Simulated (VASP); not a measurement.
# CePb3 (Pm-3m) in VASP: single point with PBE

Aim: the single point of CePb3 with PBE.

Everything below comes from runs of VASP 6.6.1. Logs are shortened: lines on timing, memory, paths and dates and some standing lists are left out, and cuts for length are marked.

## Step 1: Starting point

It takes space group Pm-3m (No. 221, cubic). Conventional cell: a = 4.820 Å, b = 4.820 Å, c = 4.820 Å, α = 90.00°, β = 90.00°, γ = 90.00°. Around Ce (site symmetry m-3m) lie 12 Pb at 3.41 Å. Pb (site symmetry 4/mmm) is surrounded by 4 Ce at 3.41 Å and 8 Pb at 3.41 Å.

## Step 2: Single point, PBE

Input file INCAR:

```
SYSTEM = CePb3
PREC = Accurate ; ENCUT = 520
EDIFF = 1E-6 ; ISMEAR = -1
SIGMA = 0.1 ; LREAL = .FALSE.
LASPH = .TRUE. ; NELM = 100
ALGO = Normal ; ISIF = 2
LWAVE = .FALSE. ; LCHARG = .FALSE.
GGA = PE ; NBANDS = 35
```

Input file KPOINTS:

```
Automatic mesh
0
Gamma
  4 4 4
  0.5 0.5 0.5
```

Input file POSCAR:

```
CePb3
1.0
    4.8203060000      0.0000000000      0.0000000000
    0.0000000000      4.8203060000      0.0000000000
    0.0000000000      0.0000000000      4.8203060000
Ce Pb
1 3
Direct
    0.0000000000      0.0000000000      0.0000000000
    0.0000000000      0.5000000000      0.5000000000
    0.5000000000      0.0000000000      0.5000000000
    0.5000000000      0.5000000000      0.0000000000
```

Potentials or basis: VASP PAW PBE potentials, release 64 (Ce, Pb_d).

The run is started by

```sh
$ cat potpaw_PBE.64/Ce/POTCAR potpaw_PBE.64/Pb_d/POTCAR > POTCAR
$ mpirun -np 1 vasp_std > vasp.out
```

OUTCAR:

```text
SYSTEM = CePb3
   PREC = Accurate
   ENCUT = 520
   EDIFF = 1E-6
   ISMEAR = -1
   LREAL = .FALSE.
   LASPH = .TRUE.
   NELM = 100
   ISIF = 2
   GGA = PE

 ion  position               nearest neighbor table
   1  0.000  0.000  0.000-   2 3.41   3 3.41   4 3.41   2 3.41   3 3.41   2 3.41   4 3.41   2 3.41
                             3 3.41   4 3.41   3 3.41   4 3.41
   2  0.000  0.500  0.500-   1 3.41   3 3.41   4 3.41   1 3.41   4 3.41   1 3.41   3 3.41   1 3.41
                             3 3.41   4 3.41   4 3.41   3 3.41
   3  0.500  0.000  0.500-   1 3.41   2 3.41   4 3.41   1 3.41   4 3.41   2 3.41   4 3.41   4 3.41
                             1 3.41   2 3.41   1 3.41   2 3.41
   4  0.500  0.500  0.000-   1 3.41   2 3.41   3 3.41   2 3.41   3 3.41   1 3.41   3 3.41   3 3.41
                             1 3.41   2 3.41   2 3.41   1 3.41

  LATTYP: Found a simple cubic cell.
 ALAT       =     4.8203060000

  Lattice vectors:

 A1 = (   4.8203060000,   0.0000000000,   0.0000000000)
 A2 = (   0.0000000000,   4.8203060000,   0.0000000000)
 A3 = (   0.0000000000,   0.0000000000,   4.8203060000)

Analysis of symmetry for initial positions (statically):
=====================================================================
 Subroutine PRICEL returns:
 Original cell was already a primitive cell.

 Routine SETGRP: Setting up the symmetry group for a
 simple cubic supercell.

 Subroutine GETGRP returns: Found 48 space group operations
 (whereof 48 operations were pure point group operations)
 out of a pool of 48 trial point group operations.

The static configuration has the point symmetry O_h .

Analysis of symmetry for dynamics (positions and initial velocities):
=====================================================================
 Subroutine PRICEL returns:
 Original cell was already a primitive cell.

 Routine SETGRP: Setting up the symmetry group for a
 simple cubic supercell.

 Subroutine GETGRP returns: Found 48 space group operations
 (whereof 48 operations were pure point group operations)
 out of a pool of 48 trial point group operations.

The dynamic configuration has the point symmetry O_h .

 Subroutine INISYM returns: Found 48 space group operations
 (whereof 48 operations are pure point group operations),
 and found     1 'primitive' translations

----------------------------------------------------------------------------------------

                                     Primitive cell

  volume of cell :     112.0015

  direct lattice vectors                    reciprocal lattice vectors
     4.820306000  0.000000000  0.000000000     0.207455709  0.000000000  0.000000000
     0.000000000  4.820306000  0.000000000     0.000000000  0.207455709  0.000000000
     0.000000000  0.000000000  4.820306000     0.000000000  0.000000000  0.207455709

  length of vectors
     4.820306000  4.820306000  4.820306000     0.207455709  0.207455709  0.207455709

  position of ions in fractional coordinates (direct lattice)
     0.000000000  0.000000000  0.000000000
     0.000000000  0.500000000  0.500000000
     0.500000000  0.000000000  0.500000000
     0.500000000  0.500000000  0.000000000

  ion indices of the primitive-cell ions
   primitive index   ion index
                 1           1
                 2           2
                 3           3
                 4           4

----------------------------------------------------------------------------------------

 KPOINTS: Automatic mesh

Automatic generation of k-mesh.
 Grid dimensions read from file:
 generate k-points for:    4    4    4

 Generating k-lattice:

  Cartesian coordinates                     Fractional coordinates (reciprocal lattice)
     0.051863927  0.000000000  0.000000000     0.250000000  0.000000000  0.000000000
     0.000000000  0.051863927  0.000000000     0.000000000  0.250000000  0.000000000
     0.000000000  0.000000000  0.051863927     0.000000000  0.000000000  0.250000000

  Length of vectors
     0.051863927  0.051863927  0.051863927

  Shift w.r.t. Gamma in fractional coordinates (k-lattice)
     0.500000000  0.500000000  0.500000000

 Subroutine IBZKPT returns following result:
 ===========================================

 Found      4 irreducible k-points:

 Following reciprocal coordinates:
            Coordinates               Weight
  0.125000  0.125000  0.125000      8.000000
  0.375000  0.125000  0.125000     24.000000
  0.375000  0.375000  0.125000     24.000000
  0.375000  0.375000  0.375000      8.000000
   k-points           NKPTS =      4   k-points in BZ     NKDIM =      4   number of bands    NBANDS=     35
   number of dos      NEDOS =    301   number of ions     NIONS =      4
   total plane-waves  NPLWV =  46656
   dimension x,y,z NGX =    36 NGY =   36 NGZ =   36
   dimension x,y,z NGXF=    72 NGYF=   72 NGZF=   72
   ions per type =               1   3
   NGX,Y,Z   is equivalent  to a cutoff of  12.42, 12.42, 12.42 a.u.
   NGXF,Y,Z  is equivalent  to a cutoff of  24.83, 24.83, 24.83 a.u.
 SYSTEM =  CePb3
   PREC   = accura    normal or accurate (medium, high low for compatibility)
   ISTART =      0    job   : 0-new  1-cont  2-samecut
   ICHARG =      2    charge: 1-file 2-atom 10-const
   ISPIN  =      1    spin polarized calculation?
   LNONCOLLINEAR =      F non collinear calculations
   LSORBIT =      F    spin-orbit coupling
   LASPH  =      T    aspherical Exc in radial PAW
   ENCUT  =  520.0 eV  38.22 Ry    6.18 a.u.   8.96  8.96  8.96*2*pi/ulx,y,z
   NELM   =    100;   NELMIN=  2; NELMDL= -5     # of ELM steps
   EDIFF  = 0.1E-05   stopping-criterion for ELM
   LREAL  =      F    real-space projection
   EDIFFG = 0.1E-04   stopping-criterion for IOM
   NSW    =      0    number of steps for IOM
   IBRION =     -1    ionic relax: 0-MD 1-quasi-New 2-CG
   NFREE  =      0    steps in history (QN), initial steepest desc. (CG)
   ISIF   =      2    stress and relaxation
   ISYM   =      2    0-nonsym 1-usesym 2-fastsym
   POTIM  = 0.5000    time-step for ionic-motion
   TEBEG  =    0.0;   TEEND  =   0.0 temperature during run
   PSTRESS=    0.0 pullay stress
   NELECT =      54.0000    total number of electrons
   NUPDOWN=      -1.0000    fix difference up-down
   EMIN   =  10.00;   EMAX   =-10.00  energy-range for DOS
   EFERMI =   0.00;   METHOD = LEGACY
   ISMEAR =    -1;   SIGMA  =   0.10  broadening in eV -4-tet -1-fermi 0-gaus
   EFERMI_NEDOS =   21; number of points for ismear=-14 and -15
   IALGO  =     38    algorithm
   IMIX   =      4    mixing-type and parameters
     AMIX     =   0.40;   BMIX     =  1.00
     AMIX_MAG =   1.60;   BMIX_MAG =  1.00
  volume/ion in A,a.u.               =      28.00       188.96
  Fermi-wavevector in a.u.,A,eV,Ry     =   1.283704  2.425848 22.420977  1.647895
  Thomas-Fermi vector in A             =   2.415941
   LORBIT       =      0    0 simple, 1 ext, 2 COOP (PROOUT), +10 PAW based schemes
   GGA     = PE    functional components
   LHFCALC =     F    Hartree Fock is set to
   AEXX    =    0.0000 exact exchange contribution
   IVDW    =     0    specifies the selected vdW correction
   LEPSILON=     F    determine dielectric tensor
   LRPA    =     F    only Hartree local field effects (RPA)
 non-spin polarized calculation
  energy-cutoff  :      520.00
  volume of cell :      112.00
 maximum number of plane-waves:      3028
 NGX is ok and might be reduce to    36
   NGX = 17   NGY = 17   NGZ = 17

 number of electron      54.0000030 magnetization

 Free energy of the ion-electron system (eV)
  ---------------------------------------------------
  ext. energy  EPLUGINS =         0.00000000
  ---------------------------------------------------
  free energy    TOTEN  =       -18.10111381 eV

  energy without entropy =      -17.85784463  energy(sigma->0) =      -17.97947922

 E-fermi :   8.4282     XC(G=0): -10.6869

 val. band max:        8.1450299332   @ k =   0.3750   0.3750   0.1250
 cond. band min:       8.4382957743   @ k =   0.3750   0.1250   0.1250
 fundamental gap:      0.2932658411
 Fermi energy:         8.4282105152

 k-point     1 :       0.1250    0.1250    0.1250
  band No.  band energies     occupation
      1     -26.4052      2.00000
      2      -9.4062      2.00000
      3      -9.3282      2.00000
      4      -9.3282      2.00000
      5      -8.6661      2.00000
      6      -8.6432      2.00000
[... 27 lines left out ...]
     34       9.1352      0.00170
     35      10.2751      0.00000

 k-point     2 :       0.3750    0.1250    0.1250
  band No.  band energies     occupation
      1     -26.4032      2.00000
      2      -9.4932      2.00000
      3      -9.4259      2.00000
      4      -9.3998      2.00000
      5      -8.6379      2.00000
      6      -8.5593      2.00000
[... 27 lines left out ...]
     34       9.1218      0.00194
     35       9.4574      0.00007

 k-point     3 :       0.3750    0.3750    0.1250
  band No.  band energies     occupation
      1     -26.4016      2.00000
      2      -9.5004      2.00000
      3      -9.4360      2.00000
      4      -9.4142      2.00000
      5      -8.5796      2.00000
      6      -8.5497      2.00000
[... 27 lines left out ...]
     34       9.2348      0.00063
     35       9.9533      0.00000

 k-point     4 :       0.3750    0.3750    0.3750
  band No.  band energies     occupation
      1     -26.4004      2.00000
      2      -9.4458      2.00000
      3      -9.3692      2.00000
      4      -9.3692      2.00000
      5      -8.5936      2.00000
      6      -8.5510      2.00000
[... 27 lines left out ...]
     34      10.7621      0.00000
     35      10.7656      0.00000

------------------------ aborting loop because EDIFF is reached ----------------------------------------

  FORCE on cell =-STRESS in cart. coord.  units (eV):
  Direction    XX          YY          ZZ          XY          YZ          ZX
  --------------------------------------------------------------------------------------
  -------------------------------------------------------------------------------------
  Total        2.0227520      2.0227520      2.0227520     -0.0000000      0.0000000     -0.0000000
  in kB       28.9353930     28.9353930     28.9353930     -0.0000000      0.0000000     -0.0000000
  external PRESSURE =      28.9353930 kB  Pullay stress =       0.0000000 kB

 VOLUME and BASIS-vectors are now :
 -----------------------------------------------------------------------------
  energy-cutoff  :      520.00
  volume of cell :      112.00
      direct lattice vectors                 reciprocal lattice vectors
     4.820306000  0.000000000  0.000000000     0.207455709  0.000000000  0.000000000
     0.000000000  4.820306000  0.000000000     0.000000000  0.207455709  0.000000000
     0.000000000  0.000000000  4.820306000     0.000000000  0.000000000  0.207455709

 POSITION                                       TOTAL-FORCE (eV/Angst)
 -----------------------------------------------------------------------------------
      0.00000      0.00000      0.00000         0.000000      0.000000      0.000000
      0.00000      2.41015      2.41015         0.000000      0.000000      0.000000
      2.41015      0.00000      2.41015         0.000000      0.000000      0.000000
      2.41015      2.41015      0.00000         0.000000      0.000000      0.000000
 -----------------------------------------------------------------------------------
    total drift:                                0.000000      0.000000      0.000000

  FREE ENERGIE OF THE ION-ELECTRON SYSTEM (eV)
  ---------------------------------------------------
  free  energy   TOTEN  =       -18.1011138109 eV

  energy  without entropy=      -17.8578446300  energy(sigma->0) =      -17.97947922
```

It took 29 s on 1 thread of Intel Xeon Platinum 8488C (Sapphire Rapids), shared host; peak memory 0.21 GiB.

What came out:

- Free energy: -18.1011 eV
- Pressure: 2.9 GPa
- Band gap on the k mesh: none (metal or under the smearing width)

Levels at points of the mesh, in eV from the Fermi level:
| k point | band 22 | band 23 | band 24 | band 25 | band 26 | band 27 | band 28 | band 29 | band 30 | band 31 |
| --- | --- | --- | --- | --- | --- | --- | --- | --- | --- | --- |
| (0.12, 0.12, 0.12) | -7.14 | -3.17 | -1.68 | -1.68 | -0.66 | -0.66 | 0.08 | 0.44 | 0.52 | 0.57 |

Caveat: without U or exact exchange the f levels are misplaced, which can shift volumes.
